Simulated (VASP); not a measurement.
# BaTl2 (BaTl2 (P6_3/mmc)) (P6_3/mmc) in VASP: relaxation of cell and atoms with r2SCAN

Aim: the relaxation of cell and atoms of BaTl2 (BaTl2 (P6_3/mmc)) with r2SCAN.

Program: VASP 6.6.1. These are calculated values, not measurements. Logs are shortened: lines on timing, memory, paths and dates and some standing lists are left out, and cuts for length are marked.

## 1. The cell of the first run

The structure is hexagonal, space group P6_3/mmc (No. 194). Conventional cell: a = 5.294 Å, b = 5.294 Å, c = 8.628 Å, α = 90.00°, β = 90.00°, γ = 120.00°. Ba (site symmetry -6m2) has 12 Tl at 3.53 to 3.98 Å and 2 Ba at 4.31 Å within 4.6 Å. Within 4.2 Å of Tl (site symmetry 3m) lie 4 Tl at 3.16 to 3.52 Å and 6 Ba at 3.53 to 3.98 Å.

## 2. Relaxation of cell and atoms, r2SCAN

File POSCAR:

```
BaTl2
1.0
    5.2941075000      0.0000000000      0.0000000000
   -2.6470537000      4.5848316000      0.0000000000
    0.0000000000      0.0000000000      8.6283393000
Ba Tl
2 4
Direct
    0.0000000000      0.0000000000      0.2500000000
    0.0000000000      0.0000000000      0.7500000000
    0.3333333300      0.6666666700      0.4537343500
    0.6666666700      0.3333333300      0.9537343500
    0.6666666700      0.3333333300      0.5462656500
    0.3333333300      0.6666666700      0.0462656500
```

File INCAR.step1:

```
PREC     = Accurate       # precision mode
ENCUT    = 600            # plane-wave cutoff, eV
ISMEAR   = -1             # smearing method
SIGMA    = 0.05           # smearing width, eV
LREAL    = F              # projectors in reciprocal space
LASPH    = T              # aspherical terms in the spheres
NELM     = 100            # most SCF steps
GGA      = PE             # functional
ALGO     = Normal         # electronic algorithm
EDIFF    = 1E-4           # SCF threshold, eV
LWAVE    = T              # write WAVECAR
LCHARG   = F              # write CHGCAR
KPAR     = 4
```

File INCAR.step2:

```
PREC     = Accurate       # precision mode
ENCUT    = 600            # plane-wave cutoff, eV
EDIFF    = 1E-6           # SCF threshold, eV
ISMEAR   = -1             # smearing method
SIGMA    = 0.05           # smearing width, eV
LREAL    = F              # projectors in reciprocal space
LASPH    = T              # aspherical terms in the spheres
NELM     = 100            # most SCF steps
ALGO     = Normal         # electronic algorithm
ISIF     = 3              # what is computed and relaxed
LWAVE    = F              # write WAVECAR
LCHARG   = F              # write CHGCAR
METAGGA  = R2SCAN         # meta-GGA
LMIXTAU  = T            
IBRION   = 2              # ionic algorithm
NSW      = 80             # ionic steps
EDIFFG   = -0.01          # ionic threshold
ISTART   = 1            
KPAR     = 4
```

File KPOINTS:

```
Automatic mesh
0
Gamma
  9 9 5
```

Potentials or basis: VASP PAW PBE potentials, release 64 (Ba_sv, Tl_d).

Started as:

```
cat potpaw_PBE.64/Ba_sv/POTCAR potpaw_PBE.64/Tl_d/POTCAR > POTCAR
cp INCAR.step1 INCAR
mpirun -np 4 vasp_std > vasp.out
cp INCAR.step2 INCAR
mpirun -np 4 vasp_std > vasp.out
```

OUTCAR:

```text
PREC = Accurate
   ENCUT = 600
   EDIFF = 1E-6
   ISMEAR = -1
   LREAL = F
   LASPH = T
   NELM = 100
   ISIF = 3
   METAGGA = R2SCAN
   IBRION = 2
   NSW = 80
   EDIFFG = -0.01
   ISTART = 1

 ion  position               nearest neighbor table
   1  0.000  0.000  0.250-   3 3.53   6 3.53   3 3.53   6 3.53   3 3.53   6 3.53   5 3.98   4 3.98
                             4 3.98   5 3.98   4 3.98   5 3.98   2 4.31   2 4.31
   2  0.000  0.000  0.750-   4 3.53   5 3.53   4 3.53   5 3.53   4 3.53   5 3.53   3 3.98   6 3.98
                             3 3.98   6 3.98   3 3.98   6 3.98   1 4.31   1 4.31
   3  0.333  0.667  0.454-   5 3.16   5 3.16   5 3.16   6 3.52   1 3.53   1 3.53   1 3.53   2 3.98
                             2 3.98   2 3.98
   4  0.667  0.333  0.954-   6 3.16   6 3.16   6 3.16   5 3.52   2 3.53   2 3.53   2 3.53   1 3.98
                             1 3.98   1 3.98
   5  0.667  0.333  0.546-   3 3.16   3 3.16   3 3.16   4 3.52   2 3.53   2 3.53   2 3.53   1 3.98
                             1 3.98   1 3.98
   6  0.333  0.667  0.046-   4 3.16   4 3.16   4 3.16   3 3.52   1 3.53   1 3.53   1 3.53   2 3.98
                             2 3.98   2 3.98

  LATTYP: Found a hexagonal cell.
 ALAT       =     5.2941075000
 C/A-ratio  =     1.6298005471

  Lattice vectors:

 A1 = (   5.2941075000,   0.0000000000,   0.0000000000)
 A2 = (  -2.6470537000,   4.5848316000,   0.0000000000)
 A3 = (   0.0000000000,   0.0000000000,   8.6283393000)

Analysis of symmetry for initial positions (statically):
=====================================================================
 Subroutine PRICEL returns:
 Original cell was already a primitive cell.

 Routine SETGRP: Setting up the symmetry group for a
 hexagonal supercell.

 Subroutine GETGRP returns: Found 24 space group operations
 (whereof 12 operations were pure point group operations)
 out of a pool of 24 trial point group operations.

The static configuration has the point symmetry D_3d.
 The point group associated with its full space group is D_6h.

Analysis of symmetry for dynamics (positions and initial velocities):
=====================================================================
 Subroutine PRICEL returns:
 Original cell was already a primitive cell.

 Routine SETGRP: Setting up the symmetry group for a
 hexagonal supercell.

 Subroutine GETGRP returns: Found 24 space group operations
 (whereof 12 operations were pure point group operations)
 out of a pool of 24 trial point group operations.

The dynamic configuration has the point symmetry D_3d.
 The point group associated with its full space group is D_6h.

 Subroutine INISYM returns: Found 24 space group operations
 (whereof 12 operations are pure point group operations),
 and found     1 'primitive' translations

----------------------------------------------------------------------------------------

                                     Primitive cell

  volume of cell :     209.4322

  direct lattice vectors                    reciprocal lattice vectors
     5.294107500  0.000000000  0.000000000     0.188889251  0.109055257  0.000000000
    -2.647053700  4.584831600  0.000000000     0.000000000  0.218110519  0.000000000
     0.000000000  0.000000000  8.628339300     0.000000000  0.000000000  0.115897158

  length of vectors
     5.294107500  5.294107488  8.628339300     0.218110519  0.218110519  0.115897158

  position of ions in fractional coordinates (direct lattice)
     0.000000000  0.000000000  0.250000000
     0.000000000  0.000000000  0.750000000
     0.333333330  0.666666670  0.453734350
     0.666666670  0.333333330  0.953734350
     0.666666670  0.333333330  0.546265650
     0.333333330  0.666666670  0.046265650

  ion indices of the primitive-cell ions
   primitive index   ion index
                 1           1
                 2           2
                 3           3
                 4           4
                 5           5
                 6           6

----------------------------------------------------------------------------------------

 KPOINTS: Automatic mesh

Automatic generation of k-mesh.
 Grid dimensions read from file:
 generate k-points for:    9    9    5

 Generating k-lattice:

  Cartesian coordinates                     Fractional coordinates (reciprocal lattice)
     0.020987695  0.012117251  0.000000000     0.111111111  0.000000000  0.000000000
     0.000000000  0.024234502  0.000000000     0.000000000  0.111111111  0.000000000
     0.000000000  0.000000000  0.023179432     0.000000000  0.000000000  0.200000000

  Length of vectors
     0.024234502  0.024234502  0.023179432

  Shift w.r.t. Gamma in fractional coordinates (k-lattice)
     0.000000000  0.000000000  0.000000000

 Subroutine IBZKPT returns following result:
 ===========================================

 Found     36 irreducible k-points:

 Following reciprocal coordinates:
            Coordinates               Weight
  0.000000  0.000000  0.000000      1.000000
  0.111111  0.000000  0.000000      6.000000
  0.222222  0.000000  0.000000      6.000000
  0.333333  0.000000  0.000000      6.000000
  0.444444  0.000000  0.000000      6.000000
  0.111111  0.111111  0.000000      6.000000
[... 16 lines left out ...]
  0.333333  0.222222  0.200000     24.000000
  0.333333  0.333333  0.200000      4.000000
 [... further k-points ...]
   k-points           NKPTS =     36   k-points in BZ     NKDIM =     36   number of bands    NBANDS=     43
   number of dos      NEDOS =    301   number of ions     NIONS =      6
   total plane-waves  NPLWV = 123480
   dimension x,y,z NGX =    42 NGY =   42 NGZ =   70
   dimension x,y,z NGXF=    84 NGYF=   84 NGZF=  140
   ions per type =               2   4
   NGX,Y,Z   is equivalent  to a cutoff of  13.19, 13.19, 13.49 a.u.
   NGXF,Y,Z  is equivalent  to a cutoff of  26.38, 26.38, 26.97 a.u.
 SYSTEM =  unknown system
   PREC   = accura    normal or accurate (medium, high low for compatibility)
   ISTART =      1    job   : 0-new  1-cont  2-samecut
   ICHARG =      0    charge: 1-file 2-atom 10-const
   ISPIN  =      1    spin polarized calculation?
   LNONCOLLINEAR =      F non collinear calculations
   LSORBIT =      F    spin-orbit coupling
   LASPH  =      T    aspherical Exc in radial PAW
   ENCUT  =  600.0 eV  44.10 Ry    6.64 a.u.  10.57 10.57 17.23*2*pi/ulx,y,z
   NELM   =    100;   NELMIN=  2; NELMDL=  0     # of ELM steps
   EDIFF  = 0.1E-05   stopping-criterion for ELM
   LREAL  =      F    real-space projection
   EDIFFG = -.1E-01   stopping-criterion for IOM
   NSW    =     80    number of steps for IOM
   IBRION =      2    ionic relax: 0-MD 1-quasi-New 2-CG
   NFREE  =      1    steps in history (QN), initial steepest desc. (CG)
   ISIF   =      3    stress and relaxation
   ISYM   =      2    0-nonsym 1-usesym 2-fastsym
   POTIM  = 0.5000    time-step for ionic-motion
   TEBEG  =    0.0;   TEEND  =   0.0 temperature during run
   PSTRESS=    0.0 pullay stress
   NELECT =      72.0000    total number of electrons
   NUPDOWN=      -1.0000    fix difference up-down
   EMIN   =  10.00;   EMAX   =-10.00  energy-range for DOS
   EFERMI =   0.00;   METHOD = LEGACY
   ISMEAR =    -1;   SIGMA  =   0.05  broadening in eV -4-tet -1-fermi 0-gaus
   EFERMI_NEDOS =   21; number of points for ismear=-14 and -15
   IALGO  =     38    algorithm
   IMIX   =      4    mixing-type and parameters
     AMIX     =   0.40;   BMIX     =  1.00
     AMIX_MAG =   1.60;   BMIX_MAG =  1.00
  volume/ion in A,a.u.               =      34.91       235.55
  Fermi-wavevector in a.u.,A,eV,Ry     =   1.146845  2.167222 17.895095  1.315252
  Thomas-Fermi vector in A             =   2.283527
   LORBIT       =      0    0 simple, 1 ext, 2 COOP (PROOUT), +10 PAW based schemes
   METAGGA = R2SCAN    functional components
   LHFCALC =     F    Hartree Fock is set to
   AEXX    =    0.0000 exact exchange contribution
   IVDW    =     0    specifies the selected vdW correction
   LEPSILON=     F    determine dielectric tensor
   LRPA    =     F    only Hartree local field effects (RPA)
 conjugate gradient relaxation of ions
 non-spin polarized calculation
  energy-cutoff  :      600.00
  volume of cell :      209.43
 maximum number of plane-waves:      7017
   NGX = 21   NGY = 21   NGZ = 35

--------------------------------------- Ionic step        1  -------------------------------------------

 number of electron      72.0000008 magnetization

 Free energy of the ion-electron system (eV)
  ---------------------------------------------------
  ext. energy  EPLUGINS =         0.00000000
  ---------------------------------------------------
  free energy    TOTEN  =      -268.56026985 eV

  energy without entropy =     -268.55016672  energy(sigma->0) =     -268.55521829

------------------------ aborting loop because EDIFF is reached ----------------------------------------

  FORCE on cell =-STRESS in cart. coord.  units (eV):
  Direction    XX          YY          ZZ          XY          YZ          ZX
  --------------------------------------------------------------------------------------
  -------------------------------------------------------------------------------------
  Total        0.1353895      0.1353895     -0.1039397      0.0000000     -0.0000000      0.0000000
  in kB        1.0357433      1.0357433     -0.7951490      0.0000000     -0.0000000      0.0000000
  external PRESSURE =       0.4254459 kB  Pullay stress =       0.0000000 kB
[... 185 lines left out ...]
  energy  without entropy=     -268.5515324607  energy(sigma->0) =     -268.55636175

--------------------------------------- Ionic step        6  -------------------------------------------

 number of electron      72.0000004 magnetization

 Free energy of the ion-electron system (eV)
  ---------------------------------------------------
  ext. energy  EPLUGINS =         0.00000000
  ---------------------------------------------------
  free energy    TOTEN  =      -268.56122583 eV

  energy without entropy =     -268.55168608  energy(sigma->0) =     -268.55645595

 E-fermi :   4.7491     XC(G=0):  -9.8747

 val. band max:        4.7313808859   @ k =   0.1111   0.0000   0.2000
 cond. band min:       4.7620098606   @ k =   0.1111   0.0000   0.2000
 fundamental gap:      0.0306289747
 Fermi energy:         4.7491427915

 k-point     1 :       0.0000    0.0000    0.0000
  band No.  band energies     occupation
      1     -24.7316      2.00000
      2     -24.7068      2.00000
      3      -9.8970      2.00000
      4      -9.5914      2.00000
      5      -9.5914      2.00000
      6      -9.5422      2.00000
[... 1093 lines left out ...]
     42       7.7045      0.00000
     43       7.8604      0.00000

 [... further k-points ...]
[... 5 lines left out ...]
  --------------------------------------------------------------------------------------
  -------------------------------------------------------------------------------------
  Total       -0.0066960     -0.0066960      0.0322775     -0.0000000     -0.0000000      0.0000000
  in kB       -0.0512475     -0.0512475      0.2470334     -0.0000000     -0.0000000      0.0000000
  external PRESSURE =       0.0481795 kB  Pullay stress =       0.0000000 kB
[... 21 lines left out ...]
  FREE ENERGIE OF THE ION-ELECTRON SYSTEM (eV)
  ---------------------------------------------------
  free  energy   TOTEN  =      -268.5612258309 eV

  energy  without entropy=     -268.5516860752  energy(sigma->0) =     -268.55645595

 reached required accuracy - stopping structural energy minimisation
```

It took 26 min on 4 MPI ranks of AMD EPYC 9R14 (Zen 4), shared host; peak memory 0.6 GiB.

What came out:

- Free energy: -268.5612 eV
- Relaxed volume: 34.89 Å³/atom
- Relaxed cell: a = 5.305 Å, b = 5.305 Å, c = 8.590 Å, α = 90.00°, β = 90.00°, γ = 120.00°
- Space group after relaxing (to 0.05 Å): P6_3/mmc (No. 194)
- Energy gained by relaxing: 0.2 meV/atom
- Ionic steps: 6
- Pressure after relaxing: 0.0 GPa
- Largest force after relaxing: 0.006 eV/Å
- Band gap on the k mesh: zero (band 36 reaches 5.04 eV, above the bottom of band 37 at 4.51 eV)

Forces on the atoms (eV/Å):
```
Ba   0.000  0.000  0.000
Ba   0.000  0.000  0.000
Tl   0.000  0.000  0.006
Tl   0.000  0.000  0.006
Tl   0.000  0.000 -0.006
Tl   0.000  0.000 -0.006
```

The path:
```tsv
step	energy change (eV)	largest force (eV/Å)	pressure (GPa)	volume (Å³)
1	0.0000	0.0334	0.04	209.43
2	-0.0005	0.0269	-0.01	209.71
3	-0.0006	0.0147	-0.11	210.18
4	-0.0006	0.0183	-0.08	210.04
5	-0.0009	0.0103	-0.02	209.57
6	-0.0010	0.0064	0.00	209.34
```

Final structure:
```
CELL_PARAMETERS angstrom
5.30478 0.00000 0.00000
-2.65239 4.59407 0.00000
0.00000 0.00000 8.58991
ATOMIC_POSITIONS crystal
Ba 0.00000 0.00000 0.25000
Ba 0.00000 0.00000 0.75000
Tl 0.33333 0.66667 0.45452
Tl 0.66667 0.33333 0.95452
Tl 0.66667 0.33333 0.54548
Tl 0.33333 0.66667 0.04548
```

Levels at points of the mesh, in eV from the Fermi level:
| k point | band 33 | band 34 | band 35 | band 36 | band 37 | band 38 | band 39 | band 40 |
| --- | --- | --- | --- | --- | --- | --- | --- | --- |
| (0.00, 0.00, 0.00) | -1.24 | -1.06 | -1.06 | 0.29 | 0.68 | 0.68 | 0.94 | 0.94 |

Caveat: the PAW data sets were made with another functional, which shifts forces and pressure a little; spin-orbit coupling is left out, which moves the levels of the heavy elements.
